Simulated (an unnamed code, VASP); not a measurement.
**Sn: VASP beside the unnamed code**

Aim: how closely do two programs agree when they are given the same cell, functional and k mesh? The cell is taken from a series of runs on this material, whose earlier steps may have relaxed, scaled, displaced or heated it; both programs get it as it stands.

Calculated with the unnamed code; plane waves, with VASP 6.6.1 beside it; PBEsol.

## (1) The starting structure

It takes space group I4_1/amd (No. 141, tetragonal). Conventional cell: a = 4.764 Å, b = 4.764 Å, c = 6.336 Å, α = 90.00°, β = 90.00°, γ = 90.00°. Sn has 4 Sn at 2.86 Å nearest.

As a file:

```cif
data_structure
_symmetry_space_group_name_H-M 'I4_1/amd:1'
_symmetry_Int_Tables_number 141
_cell_length_a 4.7636
_cell_length_b 4.7636
_cell_length_c 6.3364
_cell_angle_alpha 90.000
_cell_angle_beta 90.000
_cell_angle_gamma 90.000
_cell_volume 143.79
loop_
_atom_site_label
_atom_site_type_symbol
_atom_site_symmetry_multiplicity
_atom_site_Wyckoff_symbol
_atom_site_fract_x
_atom_site_fract_y
_atom_site_fract_z
_atom_site_occupancy
Sn1 Sn 4 b 0.00000 0.00000 0.50000 1
```

## (2) the unnamed code: zone-centre phonons, PBEsol

The unnamed code runs on its PAW soft_1 files.

Second derivatives magnify differences that forces hide, and they need a tight electronic threshold.

File input.yaml:

```yaml
crystal:
  lattice:
    - [0.0, 3.368395921, 3.168214648]
    - [3.368395921, 0.0, 3.168214648]
    - [3.368395921, 3.368395921, 0.0]
  atoms:
    - { symbol: Sn, position: [0.5, 0.5, 0.5] }
    - { symbol: Sn, position: [0.75, 0.75, 0.75] }
kpoints:
  mp_grid: { grid: [12, 12, 12] }
hamiltonian:
  xc: pbesol
  pseudopotentials: { kind: paw, paw: { folder: soft_1 }, xc_functional: pbe }
scf:
  occupations: { method: methfessel_paxton, width: 0.2 }
output:
  eigenvalues: true
phonons:
  method: dfpt
```

On the command line:

```console
$ dft run input.yaml --threads 4 --pin off --max-ram 10240MiB --backend cpu --events-out ev --progress --plain --runs-dir out
```

Numbers of over 12 decimals in the logs are rounded to 6 here.

What it wrote:

```text
zone centre: on kpoints.mp_grid the ground state, and the responses unless they are solved on pairs of k-points, stand on 280 of the mesh's 1728 k-points, reduced under 4 symmetry operations, with k and −k counted as one. Each operation leaves every solved displacement unchanged or reverses it
Engine: dft, x86_64-unknown-linux-gnu
Pseudopotentials: kind: paw
Pseudopotential: Sn, paw, valence charge 14, recommended cutoff 420 eV (normal), soft_1/Sn.paw
Functional definition: PBEsol
  exchange = pbesol_x
  correlation = pbesol_c
Crystal: 2 atoms, lattice volume = 71.894 Å³
Basis set: ecut = 420 eV, 1411 PW (Γ), exchange–correlation on 64×64×64 points (8 copies of the dense FFT grid, shifted against one another)
Bands: 18, of which v1, the nominal top of the filled ones, is band 14 counted from 1 (13 counted from 0)
Symmetry: 16 space group operations
k-points: 280 of 1728 (irreducible under 4 space group operations, time reversal used)
Non-local potential: Sn, projectors of the file, l = 0: 2, l = 1: 2, l = 2: 2, l = 3: 1
PAW form: soft (Blöchl's): semilocal exchange-correlation on the pseudo side does not see the compensation charge
PAW frozen core: Sn, regenerated for the run's functional, and the local potential with it (the file was generated under x = pbe(κ = 0.804, μ = 0.219515), c = pbe(β = 0.066725))
PAW one-centre angular grid: Sn, 590 points (default); XC on 64 Gauss nodes
Initial density: superposition of atomic densities (chi_scale 0.1, normalization cell)
Initial wavefunctions: pseudopotential atomic-orbital guess
Functional: x = pbesol(κ = 0.804, μ = 0.123457), c = pbesol(β = 0.046)
SCF iter   1: F=—  HF=-11899.690045 eV  |F-HF|=—  |Δ(HF+E_count)|=         —  Δρ=2.03e-2  dr2=3.15e-1  ethr=3.10e-3  ⟨swp⟩=5.6  Hψ=26273  notcnv=0
preconditioner: auto → Kerker (q_TF=auto, 2.332 Å⁻¹)  [metal: Δε(μ)=0.043 eV  Ē_g=19.756 eV  σ=0.200 eV  W_gap=0.18  n_scr=14 (ndim 8)  ℏωp=23.2 eV  f_vac=0.012  D(μ)=0.20/eV (n_scr^D=0)]
SCF iter   2: F=—  HF=-11899.651033 eV  |F-HF|=—  |Δ(HF+E_count)|=   3.90e-2  S|Δr|=    0.00e0  Δρ=1.32e-2  dr2=1.51e-1  ethr=1.12e-3  ⟨swp⟩=1.0  Hψ=7280  notcnv=0
SCF iter   3: F=—  HF=-11899.622076 eV  |F-HF|=—  |Δ(HF+E_count)|=   2.90e-2  S|Δr|=    0.00e0  Δρ=2.39e-3  dr2=1.20e-2  ethr=5.39e-4  ⟨swp⟩=1.0  Hψ=5040  notcnv=0
SCF iter   4: F=—  HF=-11899.622862 eV  |F-HF|=—  |Δ(HF+E_count)|=   7.86e-4  S|Δr|=    0.00e0  Δρ=1.29e-3  dr2=2.44e-3  ethr=4.29e-5  ⟨swp⟩=2.0  Hψ=6131  notcnv=0
SCF iter   5: F=—  HF=-11899.623990 eV  |F-HF|=—  |Δ(HF+E_count)|=   1.13e-3  S|Δr|=    0.00e0  Δρ=2.75e-4  dr2=7.06e-5  ethr=8.73e-6  ⟨swp⟩=2.0  Hψ=6163  notcnv=0
SCF iter   6: F=—  HF=-11899.624064 eV  |F-HF|=—  |Δ(HF+E_count)|=   7.39e-5  S|Δr|=    0.00e0  Δρ=5.25e-5  dr2=1.41e-6  ethr=2.52e-7  ⟨swp⟩=2.1  Hψ=6347  notcnv=0
SCF iter   7: F=—  HF=-11899.624069 eV  |F-HF|=—  |Δ(HF+E_count)|=   5.01e-6  S|Δr|=    0.00e0  Δρ=9.06e-6  dr2=4.14e-8  ethr=5.05e-9  ⟨swp⟩=2.0  Hψ=6186  notcnv=0
SCF iter   8: F=—  HF=-11899.624069 eV  |F-HF|=—  |Δ(HF+E_count)|=   1.51e-7  S|Δr|=    0.00e0  Δρ=1.36e-6  dr2=1.43e-9  ethr=1.48e-10  ⟨swp⟩=2.0  Hψ=6364  notcnv=0
SCF iter   9: F=—  HF=-11899.624069 eV  |F-HF|=—  |Δ(HF+E_count)|=   4.26e-9  S|Δr|=    0.00e0  Δρ=2.93e-7  dr2=5.26e-11  ethr=5.10e-12  ⟨swp⟩=2.8  Hψ=7650  notcnv=0
SCF iter  10: F=-11899.624069 eV  HF=-11899.624069 eV  |F-HF|=0.00e0  |Δ(HF+E_count)|=  1.06e-10  S|Δr|=    0.00e0  Δρ=7.18e-8  dr2=3.29e-12  ethr=1.00e-12  ⟨swp⟩=6.6  Hψ=22984  notcnv=0
SCF 1 converged in 10 iterations: F = -11899.624069 eV  dr2 = 3.29e-12
  greatest PAW one-centre occupation: 0.991 electrons in one spin orbital (limit 2), on the Sn atom at site 1 (counted from 0), in its partial waves of l = 2
DFPT response loops at Γ: preconditioner auto → Kerker (q_TF=auto, 2.332 Å⁻¹) (partly filled bands, converged f_vac=0.091); β = 1.00, the filter's whole step (`scf.mixing.beta` (0.50) is not read by the response loops under this deck's `scf.mixing.preconditioner`; to damp them name `kerker` or `kerker_dos`, under which they read `scf.mixing.beta`, and type it under 1.00, their step now; both keys bind the ground state too); Broyden in place of MSR1
SCF converged after 10 iterations
Stability not checked: this state was not tested for a lower state beside it, because cold or Methfessel-Paxton smearing, or corrected tetrahedra, fill the levels in a way that the test cannot read (fill_not_monotonic; see scf.lower_state_search)
Free energy (F): -11899.624069 eV
Harris-Foulkes:  -11899.624069 eV  (|F-HF|=0.00e0)
Internal energy: -11899.623924 eV  (E = F + TS)
E sigma→0 (E₀):  -11899.624033 eV
Entropy (-TS):   -0.000145 eV (-0.073 meV/atom)
Fermi energy:    7.063156 eV
--- Per-component energies (eV) ---
  E_band       = -264.840561
  E_kinetic    = 335.979314
  E_local      = -2681.986754  (includes V_loc(G=0)·N_el)
  E_nonlocal   = 293.688240
  E_hartree    = 1297.787873
  E_xc         = -248.560432
  E_vxc        = -159.759965  (∫ρ·V_xc dr)
  E_paw        = -8592.459995  (= ΣΔE_a)
  E_vpaw       = -648.337805  (= ΣTr[D̂ρ^β])
  E_aug_tail   = 0.000579  (compensation charges beyond the density's cutoff)
  E_ewald      = -2304.642429
  E_core_change = 0.569679  (= ΣΔE_core)
  E_smearing   = -0.000145  (= −TS)
  E_closure    = 0.000000  (closes the sum)
  Σ components = -11899.624069   (vs F -11899.624069, Δ=0.00e0)
--- Band table (eV; the first three rows and the last of 280) ---
  k-point 0: bands = [... 10 lower, -3.1956, 6.0325, 7.0624, 7.0624, 7.4295, 9.0885, 9.3347, 9.3347]
  k-point 1: bands = [... 10 lower, -3.1316, 5.3365, 6.9284, 7.1436, 7.5108, 9.2469, 9.4946, 9.5895]
  k-point 2: bands = [... 10 lower, -2.9424, 4.2049, 6.6337, 6.9102, 7.4923, 9.6630, 9.8254, 10.3381]
  k-point 279: bands = [... 10 lower, -0.1345, -0.1345, 4.5883, 4.5883, 7.6806, 7.6806, 14.5215, 14.5215]
--- Phonons (Γ-DFPT): 2 representative perturbations + reference, on 280 of 1728 k-points (Σ response iterations 6) ---
  k mesh reduced under 4 symmetry operations, with k and −k counted as one. Each operation leaves every solved displacement unchanged or reverses it
  ASR residual: 3.797e-5 → 0.000e0 eV/Å²; symmetrization residual: 1.619e-12 eV/Å²
  ASR residual per site (eV/Å²): 3.80e-5 3.80e-5
  Γ frequencies (cm⁻¹): 0.00 0.00 0.00 171.81 174.00 174.00
  non-analytic LO–TO correction: not included (Born effective charges unavailable; polar crystals: no LO–TO splitting at Γ)
```

It took 44 s on 4 threads of AMD EPYC (Zen 3), shared host; peak memory 1.2 GiB.

The column dr2 measures how far the density is from self-consistency, as an energy; F and HF (Harris–Foulkes) agree once it is small.

## (3) VASP: zone-centre phonons, PBEsol

The same cell, functional, mesh and smearing now go to VASP, with its own data sets.

Lines of VASP's logs that name or quote its potential files are left out.

File INCAR:

```
SYSTEM = Sn
PREC = Accurate
ENCUT = 500
EDIFF = 1E-08
NELM = 120
ISMEAR = 1
SIGMA = 0.2
LREAL = .FALSE.
ALGO = Normal
GGA = PS
NBANDS = 20
LORBIT = 11
LWAVE = .FALSE.
LCHARG = .FALSE.
ISIF = 2
IBRION = 8
LASPH = .TRUE.
GGA_COMPAT = .FALSE.
KPAR = 2
```

File POSCAR:

```
Sn
1.0
    0.0000000000      3.3683959210      3.1682146480
    3.3683959210      0.0000000000      3.1682146480
    3.3683959210      3.3683959210      0.0000000000
Sn
2
Direct
    0.5000000000      0.5000000000      0.5000000000
    0.7500000000      0.7500000000      0.7500000000
```

File KPOINTS:

```
Automatic mesh
0
Gamma
12 12 12
0 0 0
```

Potentials, in the order of the species: Sn_d (PBE family, release 64).

On the command line:

```console
$ mpirun -np 2 vasp_std
```

What it wrote:

```text
[banner, memory and clock lines left out]
running    2 mpi-ranks, on    1 nodes
 distrk:  each k-point on    1 cores,    2 groups
 distr:  one band on    1 cores,    1 groups

 POSCAR found type information on POSCAR Sn
 POSCAR found :  1 types and       2 ions
|                                                                             |
|               ----> ADVICE to this user running VASP <----                  |
|                                                                             |
|     You enforced a specific xc type in the INCAR file but a different       |
|     [... a line on the potential file left out ...]
|     I HOPE YOU KNOW WHAT YOU ARE DOING!                                     |
|                                                                             |

 LDA part: xc-table for (Slater+PW92), standard interpolation
 POSCAR, INCAR and KPOINTS ok, starting setup
 FFT: planning ... GRIDC
 FFT: planning ... GRID_SOFT
 FFT: planning ... GRID
 WAVECAR not read
 entering main loop
       N       E                     dE             d eps       ncg     rms          rms(c)
DAV:   1     0.219963939094E+03    0.21996E+03   -0.14706E+04  6544   0.195E+03
DAV:   2     0.147620125562E+02   -0.20520E+03   -0.20148E+03  6536   0.436E+02
DAV:   3    -0.778186223445E+01   -0.22544E+02   -0.22414E+02  7460   0.142E+02
DAV:   4    -0.850815911365E+01   -0.72630E+00   -0.72585E+00  7428   0.288E+01
DAV:   5    -0.853346421850E+01   -0.25305E-01   -0.25304E-01  8940   0.524E+00    0.302E+00
DAV:   6    -0.847152274140E+01    0.61941E-01   -0.42239E-02  8796   0.273E+00    0.171E+00
DAV:   7    -0.844177019347E+01    0.29753E-01   -0.49408E-02  7472   0.256E+00    0.162E-01
DAV:   8    -0.844262852944E+01   -0.85834E-03   -0.70105E-03  7112   0.103E+00    0.519E-02
DAV:   9    -0.844288008680E+01   -0.25156E-03   -0.34476E-04  8180   0.145E-01    0.114E-02
DAV:  10    -0.844289443519E+01   -0.14348E-04   -0.22657E-05  7680   0.435E-02    0.512E-03
DAV:  11    -0.844289620029E+01   -0.17651E-05   -0.26160E-06  7076   0.136E-02    0.838E-04
DAV:  12    -0.844289612759E+01    0.72701E-07   -0.19548E-07  7748   0.489E-03    0.328E-04
DAV:  13    -0.844289610071E+01    0.26876E-07   -0.12872E-08  5828   0.927E-04    0.637E-05
DAV:  14    -0.844289611108E+01   -0.10373E-07   -0.17102E-09  4080   0.515E-04    0.180E-05
DAV:  15    -0.844289611061E+01    0.47157E-09   -0.63387E-10  3784   0.309E-04
   1 F= -.84428961E+01 E0= -.84428466E+01  d E =-.148533E-03
 Linear response reoptimize wavefunctions to high precision
DAV:   1    -0.844289611285E+01   -0.22387E-08   -0.38982E-10  3860   0.262E-04
DAV:   2    -0.844289611287E+01   -0.24556E-10   -0.18537E-10  3668   0.147E-04
 Linear response DOF=           2
 Linear response progress:
  Degree of freedom:   1/  2
       N       E                     dE             d eps       ncg     rms          rms(c)
RMM:   1    -0.214528147956E+00   -0.21453E+00    0.50909E-01 23911   0.981E+00
RMM:   2    -0.221144932561E+00   -0.66168E-02   -0.19649E-02 33398   0.115E+00    0.679E-02
RMM:   3    -0.221297479707E+00   -0.15255E-03   -0.15900E-03 35197   0.320E-01    0.314E-02
RMM:   4    -0.221194500016E+00    0.10298E-03   -0.11333E-04 35042   0.962E-02    0.113E-02
RMM:   5    -0.221179036585E+00    0.15463E-04   -0.18501E-05 35679   0.324E-02    0.382E-03
RMM:   6    -0.221178421686E+00    0.61490E-06   -0.13982E-06 35544   0.950E-03    0.181E-03
RMM:   7    -0.221176764785E+00    0.16569E-05   -0.10986E-06 35164   0.345E-03    0.277E-04
RMM:   8    -0.221174303279E+00    0.24615E-05   -0.21719E-07 36491   0.124E-03    0.206E-04
RMM:   9    -0.221172605570E+00    0.16977E-05   -0.16685E-07 35861   0.512E-04    0.496E-05
RMM:  10    -0.221173027354E+00   -0.42178E-06   -0.89385E-08 38055   0.212E-04    0.299E-05
RMM:  11    -0.221172955024E+00    0.72329E-07    0.18319E-08 36428   0.104E-04    0.714E-06
RMM:  12    -0.221172938311E+00    0.16713E-07    0.13167E-08 39127   0.540E-05    0.547E-06
RMM:  13    -0.221172918955E+00    0.19356E-07    0.14860E-08 37632   0.312E-05    0.296E-06
RMM:  14    -0.221172895911E+00    0.23043E-07    0.69707E-09 38063   0.207E-05    0.885E-07
RMM:  15    -0.221172881944E+00    0.13967E-07    0.60059E-09 33581   0.152E-05    0.203E-07
RMM:  16    -0.221172877846E+00    0.40978E-08    0.33411E-09 25914   0.123E-05    0.358E-08
 first order change of Fermi-energy   0.12789E-04
 force on displaced ion       1 direction 1 :  -6.600  -0.000   0.000
 Linear response progress:
  Degree of freedom:   2/  2
       N       E                     dE             d eps       ncg     rms          rms(c)
RMM:   1    -0.214081172803E+00   -0.21408E+00    0.56709E-01 14038   0.101E+01
RMM:   2    -0.220722538379E+00   -0.66414E-02   -0.19392E-02 19618   0.114E+00    0.652E-02
RMM:   3    -0.220865419591E+00   -0.14288E-03   -0.15849E-03 20710   0.318E-01    0.298E-02
RMM:   4    -0.220752996935E+00    0.11242E-03   -0.11154E-04 20450   0.959E-02    0.112E-02
RMM:   5    -0.220732052583E+00    0.20944E-04   -0.15979E-05 20912   0.323E-02    0.396E-03
RMM:   6    -0.220732505814E+00   -0.45323E-06   -0.12778E-06 20889   0.938E-03    0.191E-03
RMM:   7    -0.220731385383E+00    0.11204E-05   -0.88953E-08 20573   0.330E-03    0.351E-04
RMM:   8    -0.220729246562E+00    0.21388E-05    0.60663E-08 21382   0.118E-03    0.259E-04
RMM:   9    -0.220727515083E+00    0.17315E-05    0.70408E-08 21002   0.476E-04    0.634E-05
RMM:  10    -0.220727867286E+00   -0.35220E-06    0.70304E-08 22302   0.178E-04    0.293E-05
RMM:  11    -0.220727923582E+00   -0.56296E-07    0.65899E-08 21356   0.839E-05    0.410E-06
RMM:  12    -0.220727938092E+00   -0.14510E-07   -0.12506E-08 22834   0.403E-05    0.354E-06
RMM:  13    -0.220727940099E+00   -0.20072E-08    0.45551E-09 21904   0.222E-05    0.216E-06
 first order change of Fermi-energy   0.31535E-03
 force on displaced ion       1 direction 3 :   0.000   0.000  -6.426
 Linear response finished
```

Parts of OUTCAR (step 3):

```text
ion  position               nearest neighbor table
   1  0.500  0.500  0.500-   2 2.86   2 2.86   2 2.86   2 2.86
   2  0.750  0.750  0.750-   1 2.86   1 2.86   1 2.86   1 2.86

  LATTYP: Found a body centered tetragonal cell.
 ALAT       =     4.7636311949
 C/A-ratio  =     1.3301678985

 Subroutine GETGRP returns: Found 16 space group operations
 (whereof  8 operations were pure point group operations)

The static configuration has the point symmetry D_2d.
 The point group associated with its full space group is D_4h.

 Found    163 irreducible k-points:

   k-points           NKPTS =    163   k-points in BZ     NKDIM =    163   number of bands    NBANDS=     20

   dimension x,y,z NGX =    36 NGY =   36 NGZ =   36
   dimension x,y,z NGXF=    72 NGYF=   72 NGZF=   72

   ENCUT  =  500.0 eV  36.75 Ry    6.06 a.u.   8.43  8.43  8.69*2*pi/ulx,y,z

   NELECT =      28.0000    total number of electrons

 k-points in reciprocal lattice and weights: Automatic mesh
   0.00000000  0.00000000  0.00000000       0.001
   0.08333333  0.00000000  0.00000000       0.005
   0.16666667  0.00000000  0.00000000       0.005
   0.25000000 -0.00000000  0.00000000       0.005
   0.33333333  0.00000000  0.00000000       0.005
   0.41666667  0.00000000  0.00000000       0.005
   0.50000000 -0.00000000  0.00000000       0.002
   0.08333333  0.08333333  0.00000000       0.001
   0.16666667  0.08333333  0.00000000       0.005
[...]
-0.33333333  0.16666667  0.50000000       0.002
  -0.25000000  0.25000000  0.50000000       0.001

 average (electrostatic) potential at core
       1-101.7849       2-101.7849

  Total       -0.7625583     -0.7625583     -0.0268013      0.0000000     -0.0000000      0.0000000
  in kB      -16.9938880    -16.9938880     -0.5972772      0.0000000     -0.0000000      0.0000000
  external PRESSURE =     -11.5283511 kB  Pullay stress =       0.0000000 kB

  energy-cutoff  :      500.00
  volume of cell :       71.89
      direct lattice vectors                 reciprocal lattice vectors
     0.000000000  3.368395921  3.168214648    -0.148438607  0.148438607  0.157817590
     3.368395921  0.000000000  3.168214648     0.148438607 -0.148438607  0.157817590
     3.368395921  3.368395921  0.000000000     0.148438607  0.148438607 -0.157817590

 POSITION                                       TOTAL-FORCE (eV/Angst)
 -----------------------------------------------------------------------------------
      3.36840      3.36840      3.16821        -0.000000     -0.000000     -0.000000
      5.05259      5.05259      4.75232         0.000000      0.000000      0.000000
 -----------------------------------------------------------------------------------
    total drift:                                0.000000      0.000000      0.000000

 Eigenvectors and eigenvalues of the dynamical matrix
 ----------------------------------------------------

   1 f  =    5.213140 THz    32.755122 2PiTHz  173.891618 cm-1    21.559803 meV
             X         Y         Z           dx          dy          dz
      3.368396  3.368396  3.168215    -0.000000   -0.707107   -0.000000
      5.052594  5.052594  4.752322     0.000000    0.707107    0.000000

   2 f  =    5.213140 THz    32.755122 2PiTHz  173.891618 cm-1    21.559803 meV
             X         Y         Z           dx          dy          dz
      3.368396  3.368396  3.168215    -0.707107    0.000000    0.000000
      5.052594  5.052594  4.752322     0.707107   -0.000000    0.000000

   3 f  =    5.143821 THz    32.319580 2PiTHz  171.579398 cm-1    21.273124 meV
             X         Y         Z           dx          dy          dz
      3.368396  3.368396  3.168215     0.000000    0.000000   -0.707107
      5.052594  5.052594  4.752322    -0.000000   -0.000000    0.707107

   4 f  =    0.000000 THz     0.000000 2PiTHz    0.000000 cm-1     0.000000 meV
             X         Y         Z           dx          dy          dz
      3.368396  3.368396  3.168215    -0.054712    0.114414   -0.695641
      5.052594  5.052594  4.752322    -0.054712    0.114414   -0.695641

   5 f/i=    0.000000 THz     0.000000 2PiTHz    0.000002 cm-1     0.000000 meV
             X         Y         Z           dx          dy          dz
      3.368396  3.368396  3.168215     0.595080   -0.366618   -0.107101
      5.052594  5.052594  4.752322     0.595080   -0.366618   -0.107101

   6 f/i=    0.000000 THz     0.000001 2PiTHz    0.000003 cm-1     0.000000 meV
             X         Y         Z           dx          dy          dz
      3.368396  3.368396  3.168215     0.378003    0.593718    0.067920
      5.052594  5.052594  4.752322     0.378003    0.593718    0.067920

 ELASTIC MODULI CONTR FROM IONIC RELAXATION (kBar)
 Direction    XX          YY          ZZ          XY          YZ          ZX
 --------------------------------------------------------------------------------
 XX           0.0000      0.0000      0.0000      0.0000      0.0000      0.0000
 YY           0.0000      0.0000      0.0000      0.0000      0.0000      0.0000
 ZZ           0.0000      0.0000      0.0000      0.0000      0.0000      0.0000
 XY           0.0000      0.0000      0.0000   -173.3970      0.0000      0.0000
 YZ           0.0000      0.0000      0.0000      0.0000   -176.8215      0.0000
 ZX           0.0000      0.0000      0.0000      0.0000      0.0000   -149.7786
 --------------------------------------------------------------------------------
```

## (4) Comparison

Known differences besides the potentials themselves: the cutoff is 420 eV in the unnamed code and 500 eV in VASP; the unnamed code makes its cores anew for this functional, VASP keeps those of its PBE data sets. Total energies have different zeros and are not compared.

Both answers:

```csv
quantity,unnamed code,VASP,difference
optical mode 1 (cm⁻¹),171.8,171.6,+0.13 %
optical mode 2 to 3 (cm⁻¹),174.0,173.9,+0.06 %
```

Modes are paired by rising frequency, not by their patterns, so a pair may set unlike modes beside each other; they are those without the splitting of longitudinal modes.

## (5) Outcome

```yaml
r_m_s_difference_of_the_optical_zone_centre_modes_each_program_s_sorted_by_frequency_zone_centre_phonons_pbesol: 0.16 cm⁻¹
```

In words: The r.m.s. difference of the optical zone-centre modes, each program's sorted by frequency is 0.16 cm⁻¹ (zone-centre phonons, PBEsol). Such differences can come from data sets, numerical settings and the points named under the comparisons, not from the functional's error against experiment.

[Lines on the potential files, build, host, timing and source positions are cut from VASP's logs without a mark.]

[Logs are printed without paths, hosts, clocks, repeated set-up lines and the standing remarks that a program may print on its own settings, such as how far it seeks lower states.]

[Hosts, paths, dates, database ids (printed as entryN), source tags and the programs' standing remarks are cut or masked in the printed files.]

[VASP runs that did not converge can be left out without a line of their own.]
